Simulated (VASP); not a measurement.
**InSe: gap against volume and shear**

Aim: follow the gap and pressure of InSe through compression, expansion and shear. All runs use r2SCAN. Left out of this account: 1 further run (self-consistent run: a reference on another mesh). The start is a computed cell from the Materials Project.

Program: VASP 6.6.1. Level of theory: r2SCAN; plane waves and PAW (In_d, Se). Results are calculated unless marked as measured.

Most raw output is cut from this account.

## (1) Starting point

Symmetry: P6_3/mmc, No. 194, hexagonal system. Conventional cell: a = 4.042 Å, b = 4.042 Å, c = 17.428 Å, α = 90.00°, β = 90.00°, γ = 120.00°. Nearest to In lie 3 Se at 2.65 Å and 1 In at 2.80 Å. Nearest to Se lie 3 In at 2.65 Å. Farther neighbours and most contacts between anions are not listed.

## (2) Bands, cell as listed

The mesh alone shows little of the dispersion and can miss band extrema, so KPOINTS_OPT adds a path through the symmetry points after the self-consistent cycle. r2SCAN adds the kinetic-energy density, costs more than a GGA and is run with LASPH.

Input file INCAR:

```
SYSTEM = InSe
PREC = Accurate
ENCUT = 400
EDIFF = 1E-06
NELM = 100
ISMEAR = -1
SIGMA = 0.05
LREAL = .FALSE.
ALGO = Normal
METAGGA = R2SCAN
LASPH = .TRUE.
NBANDS = 59
LORBIT = 11
LWAVE = .FALSE.
LCHARG = .FALSE.
KPAR = 8
```

Input file POSCAR:

```
InSe
1.0
    4.0417341675      0.0000000000      0.0000000000
   -2.0208670837      3.5002444644      0.0000000000
    0.0000000000      0.0000000000     17.4284434000
In Se
4 4
Direct
    0.3333333300      0.6666666700      0.3303039600
    0.6666666700      0.3333333300      0.8303039600
    0.6666666700      0.3333333300      0.6696960400
    0.3333333300      0.6666666700      0.1696960400
    0.3333333300      0.6666666700      0.5973247600
    0.6666666700      0.3333333300      0.0973247600
    0.6666666700      0.3333333300      0.4026752400
    0.3333333300      0.6666666700      0.9026752400
```

Input file KPOINTS:

```
Automatic mesh
0
Gamma
7 7 2
0 0 0
```

Input file KPOINTS_OPT:

```
Line mode
12
Line-mode
Reciprocal
  0.00000000   0.00000000   0.00000000 GAMMA
  0.50000000   0.00000000   0.00000000 M

  0.50000000   0.00000000   0.00000000 M
  0.33333333   0.33333333   0.00000000 K

  0.33333333   0.33333333   0.00000000 K
  0.00000000   0.00000000   0.00000000 GAMMA

  0.00000000   0.00000000   0.00000000 GAMMA
  0.00000000   0.00000000   0.50000000 A

  0.00000000   0.00000000   0.50000000 A
  0.50000000   0.00000000   0.50000000 L

  0.50000000   0.00000000   0.50000000 L
  0.33333333   0.33333333   0.50000000 H

  0.33333333   0.33333333   0.50000000 H
  0.00000000   0.00000000   0.50000000 A

  0.50000000   0.00000000   0.50000000 L
  0.50000000   0.00000000   0.00000000 M

  0.33333333   0.33333333   0.00000000 K
  0.33333333   0.33333333   0.50000000 H
```

Potentials, in the order of the species: In_d and Se (PBE family, release 64).

The run is started by

```
$ mpirun -np 8 vasp_std
```

It took 6.8 min on 8 MPI ranks of Intel Xeon Platinum 8488C (Sapphire Rapids), shared host; peak memory 3.9 GiB.

Spin-orbit coupling is off here; with elements this heavy it splits and shifts levels by tenths of an eV or more. The PAW data sets were made with PBE, which is usual practice but a small mismatch for other functionals.

Numbers from this step:

```yaml
scf_cycles: 14
electrons: 76
bands: 59
irreducible_k_points: 16
symmetry_operations: 24
free_energy_toten: -152.9552 eV
fermi_energy: 3.731 eV
pressure: 0.007977 GPa
metallic: no
least_gap_on_mesh_and_path: 0.9430 eV
least_direct_gap_on_mesh_and_path: 0.9430 eV
valence_top_at_k: 0, 0, 0
conduction_bottom_at_k: 0, 0, 0
least_direct_gap_at_k: 0, 0, 0
```

Electronic bands along the path, in eV, zero at the valence-band top; v1 is the highest filled band, c1 the lowest empty one:

```
          point     v4     v3     v2     v1    c1    c2    c3    c4
              Γ  -1.20  -1.12  -1.12   0.00  0.94  1.91  2.61  2.63
0.45 of the way  -1.69  -1.55  -0.84  -0.41  2.40  2.53  2.61  2.97
              M  -2.05  -2.05  -1.80  -1.36  1.71  1.73  2.20  2.33
0.45 of the way  -2.26  -1.91  -1.80  -1.37  2.20  2.27  2.35  2.80
              K  -2.01  -2.01  -1.67  -1.67  2.00  2.40  2.91  2.91
0.45 of the way  -2.23  -1.88  -0.83  -0.81  2.68  2.79  2.92  3.04
              Γ  -1.20  -1.12  -1.12   0.00  0.94  1.91  2.61  2.63
0.45 of the way  -1.12  -1.12  -1.07  -0.21  1.13  1.82  2.62  2.63
              A  -1.14  -1.14  -0.67  -0.67  1.52  1.52  2.62  2.62
0.45 of the way  -1.60  -1.60  -0.58  -0.58  2.41  2.41  2.82  2.82
              L  -2.10  -2.10  -1.58  -1.58  1.91  1.91  2.05  2.05
0.45 of the way  -2.05  -2.05  -1.56  -1.56  2.26  2.26  2.53  2.53
              H  -2.16  -2.16  -1.58  -1.58  2.18  2.18  2.83  2.83
0.45 of the way  -2.22  -2.22  -0.81  -0.81  2.78  2.78  2.94  2.94
              A  -1.14  -1.14  -0.67  -0.67  1.52  1.52  2.62  2.62
      jump to L  -2.10  -2.10  -1.58  -1.58  1.91  1.91  2.05  2.05
0.45 of the way  -2.10  -2.06  -1.73  -1.44  1.76  1.86  2.09  2.23
              M  -2.05  -2.05  -1.80  -1.36  1.71  1.73  2.20  2.33
      jump to K  -2.01  -2.01  -1.67  -1.67  2.00  2.40  2.91  2.91
0.55 of the way  -2.09  -2.09  -1.61  -1.61  2.06  2.32  2.86  2.86
              H  -2.16  -2.16  -1.58  -1.58  2.18  2.18  2.83  2.83
```

Of the projections kept (In, Se), the largest for each band there; the rest of the weight can lie on other orbitals:

```
point       v4       v3       v2       v1       c1       c2       c3       c4
    Γ  Se 0.84  Se 0.86  Se 0.86  Se 0.76  In 0.52  Se 0.59  In 0.68  In 0.72
    M  Se 0.82  Se 0.79  In 0.51  Se 0.51  In 0.52  In 0.66  Se 0.51  In 0.60
    K  Se 0.85  Se 0.85  In 0.61  In 0.61  In 0.58  In 0.50  In 0.61  In 0.61
    Γ  Se 0.84  Se 0.86  Se 0.86  Se 0.76  In 0.52  Se 0.59  In 0.68  In 0.72
    A  Se 0.86  Se 0.86  Se 0.71  Se 0.71  Se 0.56  Se 0.56  In 0.69  In 0.69
    L  Se 0.78  Se 0.78  In 0.51  In 0.51  In 0.55  In 0.55  In 0.60  In 0.60
```

The gap is 0.94 eV, direct at Γ.

## (3) Bands, volume times 1.04

The cell is expanded evenly, with fractional positions held.

INCAR is that of step 2.

Changes to POSCAR since step 2:

```diff
@@ -2,5 +2,5 @@
 1.0
-    4.0417341675      0.0000000000      0.0000000000
-   -2.0208670837      3.5002444644      0.0000000000
-    0.0000000000      0.0000000000     17.4284434000
+    4.0949209795      0.0000000000      0.0000000000
+   -2.0474604897      3.5463055948      0.0000000000
+    0.0000000000      0.0000000000     17.6577913247
 In Se
```

KPOINTS is that of step 2.

KPOINTS_OPT is that of step 2.

The run is started by

```
$ mpirun -np 8 vasp_std
```

Elapsed: 6.4 min, on 8 MPI ranks; peak memory 4 GiB.

This step gave:

```yaml
free_energy_toten: -152.9018 eV
fermi_energy: 3.304 eV
pressure: -1.768 GPa
least_gap_on_mesh_and_path: 0.8262 eV
least_direct_gap_on_mesh_and_path: 0.8262 eV
```

Electronic bands along the path, in eV, zero at the valence-band top; v1 is the highest filled band, c1 the lowest empty one:

```
          point     v4     v3     v2     v1    c1    c2    c3    c4
              Γ  -1.13  -1.08  -1.08   0.00  0.83  1.79  2.53  2.55
0.55 of the way  -1.76  -1.61  -0.80  -0.61  2.28  2.28  2.35  2.70
              M  -1.96  -1.96  -1.70  -1.29  1.65  1.74  2.20  2.21
0.45 of the way  -2.15  -1.82  -1.71  -1.31  2.14  2.21  2.37  2.63
              K  -1.91  -1.91  -1.60  -1.60  2.07  2.43  2.73  2.73
0.45 of the way  -2.13  -1.80  -0.79  -0.77  2.51  2.73  2.78  3.02
              Γ  -1.13  -1.08  -1.08   0.00  0.83  1.79  2.53  2.55
0.45 of the way  -1.09  -1.09  -1.01  -0.20  1.01  1.70  2.54  2.55
              A  -1.10  -1.10  -0.64  -0.64  1.40  1.40  2.55  2.55
0.55 of the way  -1.66  -1.66  -0.68  -0.68  2.25  2.25  2.53  2.53
              L  -2.01  -2.01  -1.50  -1.50  1.89  1.89  1.98  1.98
0.55 of the way  -1.95  -1.95  -1.49  -1.49  2.31  2.31  2.50  2.50
              H  -2.05  -2.05  -1.51  -1.51  2.23  2.23  2.67  2.67
0.55 of the way  -1.87  -1.87  -0.61  -0.61  2.52  2.52  3.10  3.10
              A  -1.10  -1.10  -0.64  -0.64  1.40  1.40  2.55  2.55
      jump to L  -2.01  -2.01  -1.50  -1.50  1.89  1.89  1.98  1.98
0.45 of the way  -2.01  -1.97  -1.64  -1.37  1.73  1.83  2.08  2.14
              M  -1.96  -1.96  -1.70  -1.29  1.65  1.74  2.20  2.21
      jump to K  -1.91  -1.91  -1.60  -1.60  2.07  2.43  2.73  2.73
0.55 of the way  -1.99  -1.99  -1.54  -1.54  2.12  2.35  2.70  2.70
              H  -2.05  -2.05  -1.51  -1.51  2.23  2.23  2.67  2.67
```

Of the projections kept (In, Se), the largest for each band there; the rest of the weight can lie on other orbitals:

```
point       v4       v3       v2       v1       c1       c2       c3       c4
    Γ  Se 0.73  Se 0.87  Se 0.87  Se 0.76  In 0.52  Se 0.59  In 0.73  In 0.70
    M  Se 0.82  Se 0.80  Se 0.51  Se 0.53  In 0.66  In 0.52  In 0.59  Se 0.51
    K  Se 0.86  Se 0.86  In 0.60  In 0.60  In 0.57  In 0.50  In 0.61  In 0.61
    Γ  Se 0.73  Se 0.87  Se 0.87  Se 0.76  In 0.52  Se 0.59  In 0.73  In 0.70
    A  Se 0.87  Se 0.87  Se 0.71  Se 0.71  Se 0.56  Se 0.56  In 0.71  In 0.71
    L  Se 0.79  Se 0.79  Se 0.51  Se 0.51  In 0.61  In 0.61  In 0.54  In 0.54
```

Force by atom:

```
atom  x (eV/Å)  y (eV/Å)  z (eV/Å)   size
 In1     0.000     0.000     0.123  0.123
 In2     0.000     0.000     0.123  0.123
 In3     0.000     0.000    -0.123  0.123
 In4     0.000     0.000    -0.123  0.123
 Se5     0.000     0.000     0.282  0.282
 Se6     0.000     0.000     0.282  0.282
 Se7     0.000     0.000    -0.282  0.282
 Se8     0.000     0.000    -0.282  0.282
```

The gap is 0.83 eV, direct at Γ. That is -0.12 eV from the cell as listed. The pressure is -1.77 GPa.

## (4) Bands, volume times 1.08

INCAR is that of step 3.

Changes to POSCAR since step 3:

```diff
@@ -2,5 +2,5 @@
 1.0
-    4.0949209795      0.0000000000      0.0000000000
-   -2.0474604897      3.5463055948      0.0000000000
-    0.0000000000      0.0000000000     17.6577913247
+    4.1467609256      0.0000000000      0.0000000000
+   -2.0733804627      3.5912003050      0.0000000000
+    0.0000000000      0.0000000000     17.8813314012
 In Se
```

KPOINTS is that of step 3.

KPOINTS_OPT is that of step 3.

The run is started by

```
$ mpirun -np 8 vasp_std
```

Wall time 6.4 min (8 MPI ranks); peak memory 4.1 GiB; 51 min of CPU time.

This step gave:

| Property | Result |
| --- | --- |
| free energy (TOTEN) | -152.7502 eV |
| Fermi energy | 2.914 eV |
| pressure | -3.184 GPa |
| least gap on mesh and path | 0.7230 eV |
| least direct gap on mesh and path | 0.7230 eV |

The electronic bands at the labelled points (eV, zero at the valence-band top; v1 is the highest filled band, c1 the lowest empty one):

```
          point     v4     v3     v2     v1    c1    c2    c3    c4
              Γ  -1.06  -1.04  -1.04   0.00  0.72  1.67  2.45  2.49
0.45 of the way  -1.55  -1.43  -0.74  -0.38  2.09  2.23  2.61  2.94
              M  -1.87  -1.87  -1.62  -1.23  1.56  1.77  2.07  2.21
0.55 of the way  -2.02  -1.73  -1.64  -1.27  2.15  2.33  2.35  2.54
              K  -1.82  -1.82  -1.53  -1.53  2.13  2.45  2.56  2.56
0.55 of the way  -1.76  -1.72  -0.72  -0.50  2.36  2.38  2.95  3.15
              Γ  -1.06  -1.04  -1.04   0.00  0.72  1.67  2.45  2.49
0.45 of the way  -1.05  -1.05  -0.95  -0.20  0.91  1.58  2.46  2.48
              A  -1.07  -1.07  -0.62  -0.62  1.29  1.29  2.48  2.48
0.45 of the way  -1.47  -1.47  -0.53  -0.53  2.13  2.13  2.78  2.78
              L  -1.92  -1.92  -1.43  -1.43  1.81  1.81  1.98  1.98
0.45 of the way  -1.86  -1.86  -1.42  -1.42  2.19  2.19  2.35  2.35
              H  -1.95  -1.95  -1.45  -1.45  2.27  2.27  2.52  2.52
0.45 of the way  -2.02  -2.02  -0.74  -0.74  2.45  2.45  2.89  2.89
              A  -1.07  -1.07  -0.62  -0.62  1.29  1.29  2.48  2.48
      jump to L  -1.92  -1.92  -1.43  -1.43  1.81  1.81  1.98  1.98
0.45 of the way  -1.91  -1.88  -1.55  -1.30  1.65  1.84  1.98  2.13
              M  -1.87  -1.87  -1.62  -1.23  1.56  1.77  2.07  2.21
      jump to K  -1.82  -1.82  -1.53  -1.53  2.13  2.45  2.56  2.56
0.45 of the way  -1.88  -1.88  -1.49  -1.49  2.16  2.40  2.54  2.54
              H  -1.95  -1.95  -1.45  -1.45  2.27  2.27  2.52  2.52
```

Of the projections kept (In, Se), the largest for each band there; the rest of the weight can lie on other orbitals:

```
point       v4       v3       v2       v1       c1       c2       c3       c4
    Γ  Se 0.74  Se 0.88  Se 0.88  Se 0.77  In 0.51  Se 0.60  In 0.74  In 0.71
    M  Se 0.80  Se 0.82  Se 0.53  Se 0.54  In 0.65  In 0.52  In 0.58  Se 0.51
    K  Se 0.86  Se 0.86  In 0.58  In 0.58  In 0.57  In 0.50  In 0.60  In 0.60
    Γ  Se 0.74  Se 0.88  Se 0.88  Se 0.77  In 0.51  Se 0.60  In 0.74  In 0.71
    A  Se 0.87  Se 0.87  Se 0.72  Se 0.72  Se 0.57  Se 0.57  In 0.72  In 0.72
    L  Se 0.80  Se 0.80  Se 0.53  Se 0.53  In 0.62  In 0.62  In 0.50  In 0.50
```

Force by atom:

```
atom  x (eV/Å)  y (eV/Å)  z (eV/Å)   size
 In1     0.000     0.000     0.231  0.231
 In2     0.000     0.000     0.231  0.231
 In3     0.000     0.000    -0.231  0.231
 In4     0.000     0.000    -0.231  0.231
 Se5     0.000     0.000     0.527  0.527
 Se6     0.000     0.000     0.527  0.527
 Se7     0.000     0.000    -0.527  0.527
 Se8     0.000     0.000    -0.527  0.527
```

The gap is 0.72 eV, direct at Γ. That is -0.22 eV from the cell as listed. The pressure is -3.18 GPa.

## (5) Bands, sheared, principal strains -1.5, -0.2, +1.7 %

The cell is sheared at fixed volume, which lowers its symmetry.

INCAR is that of step 4.

Changes to POSCAR since step 4:

```diff
@@ -2,5 +2,5 @@
 1.0
-    4.1467609256      0.0000000000      0.0000000000
-   -2.0733804627      3.5912003050      0.0000000000
-    0.0000000000      0.0000000000     17.8813314012
+    4.0171080000     -0.0231790000      0.0258720000
+   -2.0286280000      3.4815890000     -0.0038140000
+    0.1115610000      0.0454200000     17.6895580000
 In Se
```

KPOINTS is that of step 4.

Input file KPOINTS_OPT:

```
Line mode
12
Line-mode
Reciprocal
  0.00000000   0.00000000  -0.50000000 X
  0.00000000   0.00000000   0.00000000 GAMMA

  0.00000000   0.00000000   0.00000000 GAMMA
  0.00000000  -0.50000000   0.00000000 Y

  0.00000000  -0.50000000  -0.50000000 L
  0.00000000   0.00000000   0.00000000 GAMMA

  0.00000000   0.00000000   0.00000000 GAMMA
 -0.50000000   0.50000000   0.00000000 Z

 -0.50000000   0.50000000  -0.50000000 N
  0.00000000   0.00000000   0.00000000 GAMMA

  0.00000000   0.00000000   0.00000000 GAMMA
 -0.50000000   0.00000000   0.00000000 M

 -0.50000000   0.00000000  -0.50000000 R
  0.00000000   0.00000000   0.00000000 GAMMA
```

The run is started by

```
$ mpirun -np 8 vasp_std
```

Wall time 7.6 min (8 MPI ranks); peak memory 6.5 GiB.

The path and its labels are those of the sheared lattice, so a letter need not mean the same point as in the unstrained cell.

Numbers from this step:

```
irreducible k-points              : 50
symmetry operations               : 2
free energy (TOTEN)               : -152.9285 eV
Fermi energy                      : 3.715 eV
pressure                          : 0.1046 GPa
least gap on mesh and path        : 1.089 eV
least direct gap on mesh and path : 1.089 eV
```

The electronic bands at the labelled points (eV, zero at the valence-band top; v1 is the highest filled band, c1 the lowest empty one):

```
          point     v4     v3     v2     v1    c1    c2    c3    c4
              X  -0.99  -0.96  -0.64  -0.64  1.65  1.65  2.80  2.80
0.55 of the way  -1.02  -0.99  -0.95  -0.19  1.26  1.95  2.79  2.81
              Γ  -1.04  -0.99  -0.95   0.00  1.09  2.05  2.78  2.81
0.45 of the way  -1.56  -1.44  -0.79  -0.35  2.49  2.63  2.76  3.11
              Y  -2.03  -1.94  -1.69  -1.29  1.79  1.81  2.29  2.37
      jump to L  -2.00  -1.99  -1.50  -1.49  1.97  2.00  2.09  2.12
0.45 of the way  -1.65  -1.59  -0.74  -0.57  2.39  2.52  2.59  2.78
              Γ  -1.04  -0.99  -0.95   0.00  1.09  2.05  2.78  2.81
0.45 of the way  -1.52  -1.39  -0.80  -0.36  2.51  2.65  2.79  3.15
              Z  -2.03  -1.88  -1.71  -1.30  1.82  1.84  2.34  2.42
      jump to N  -1.94  -1.93  -1.52  -1.50  2.00  2.04  2.13  2.18
0.45 of the way  -1.60  -1.53  -0.75  -0.59  2.41  2.56  2.62  2.82
              Γ  -1.04  -0.99  -0.95   0.00  1.09  2.05  2.78  2.81
0.45 of the way  -1.58  -1.45  -0.79  -0.34  2.48  2.62  2.75  3.09
              M  -2.02  -1.97  -1.69  -1.28  1.77  1.79  2.27  2.35
      jump to R  -2.03  -2.02  -1.51  -1.47  1.94  2.00  2.06  2.12
0.45 of the way  -1.68  -1.61  -0.75  -0.56  2.37  2.51  2.58  2.76
              Γ  -1.04  -0.99  -0.95   0.00  1.09  2.05  2.78  2.81
```

Of the projections kept (In, Se), the largest for each band there; the rest of the weight can lie on other orbitals:

```
point       v4       v3       v2       v1       c1       c2       c3       c4
    X  Se 0.86  Se 0.86  Se 0.71  Se 0.71  Se 0.56  Se 0.56  In 0.68  In 0.68
    Γ  Se 0.85  Se 0.86  Se 0.86  Se 0.75  In 0.51  Se 0.59  In 0.70  In 0.67
    Y  Se 0.81  Se 0.79  In 0.52  In 0.50  In 0.67  In 0.51  Se 0.52  In 0.60
    L  Se 0.78  Se 0.78  In 0.51  In 0.51  In 0.58  In 0.57  In 0.59  In 0.58
    Γ  Se 0.85  Se 0.86  Se 0.86  Se 0.75  In 0.51  Se 0.59  In 0.70  In 0.67
    Z  Se 0.81  Se 0.79  In 0.51  In 0.50  In 0.67  In 0.50  Se 0.53  In 0.60
```

Force by atom:

```
atom  x (eV/Å)  y (eV/Å)  z (eV/Å)   size
 In1     0.122     0.022    -0.193  0.229
 In2     0.017     0.040    -0.187  0.192
 In3    -0.122    -0.022     0.193  0.229
 In4    -0.017    -0.040     0.187  0.192
 Se5     0.152     0.033     0.009  0.156
 Se6     0.043     0.051     0.015  0.068
 Se7    -0.152    -0.033    -0.009  0.156
 Se8    -0.043    -0.051    -0.015  0.068
```

The gap is 1.09 eV, direct at Γ. That is +0.15 eV from the cell as listed. The pressure is 0.10 GPa, and the symmetry operations fall from 24 to 2.

[end of part 1 of 2]

[Lines on the potential files, build, host, timing and source positions are cut from VASP's logs without a mark.]

[Logs are printed without paths, hosts, clocks, repeated set-up lines and the standing remarks that a program may print on its own settings, such as how far it seeks lower states.]

[Hosts, paths, dates, database ids (printed as entryN), source tags and the programs' standing remarks are cut or masked in the printed files.]

[A measured line is paired with the nearest computed mode of its activity, which favours agreement.]

[In band tables of VASP the shares of atoms and orbitals are scaled to a sum of 1 inside the atoms' spheres.]
